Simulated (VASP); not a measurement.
## V3Fe: equation of state with PBE

V3Fe:

```
CELL_PARAMETERS angstrom
0.00000 2.89906 2.89906
2.89906 0.00000 2.89906
2.89906 2.89906 0.00000
ATOMIC_POSITIONS crystal
Fe 0.00000 0.00000 0.00000
V 0.50000 0.50000 0.50000
V 0.75000 0.75000 0.75000
V 0.25000 0.25000 0.25000
```

The cell comes from a database or a generator and needn't be the stable form of this composition.

```json
{"Program": "VASP 6.6.1", "Task": "equation of state", "Functional": "PBE", "Potentials or basis": "VASP PAW PBE potentials, release 64 (Fe, V_sv)", "Cutoff": "520 eV", "k mesh": "8 × 8 × 8", "Occupations": "fermi-dirac, width 0.05 eV", "Spin": "collinear spin, ferromagnetic start", "Starting moments": "[3.0, 2.0, 2.0, 2.0] μB", "Further INCAR settings": "ALGO = Normal; EDIFF = 1e-07; NBANDS = 36"}
```

The equilibrium volume is 12.40 Å³/atom, the bulk modulus is 210 GPa and the pressure derivative of the bulk modulus is 4.1.

Energy against volume, from the lowest point:
```tsv
volume (Å³/atom)	energy (meV/atom)
11.452	54.60
11.695	29.10
11.939	12.03
12.183	2.58
12.426	0.00
12.670	3.65
12.914	12.93
```

All runs of the series together: 14 min on 1 thread of Intel(R) Xeon(R) Platinum 8488C (Sapphire Rapids), with other jobs on the host.
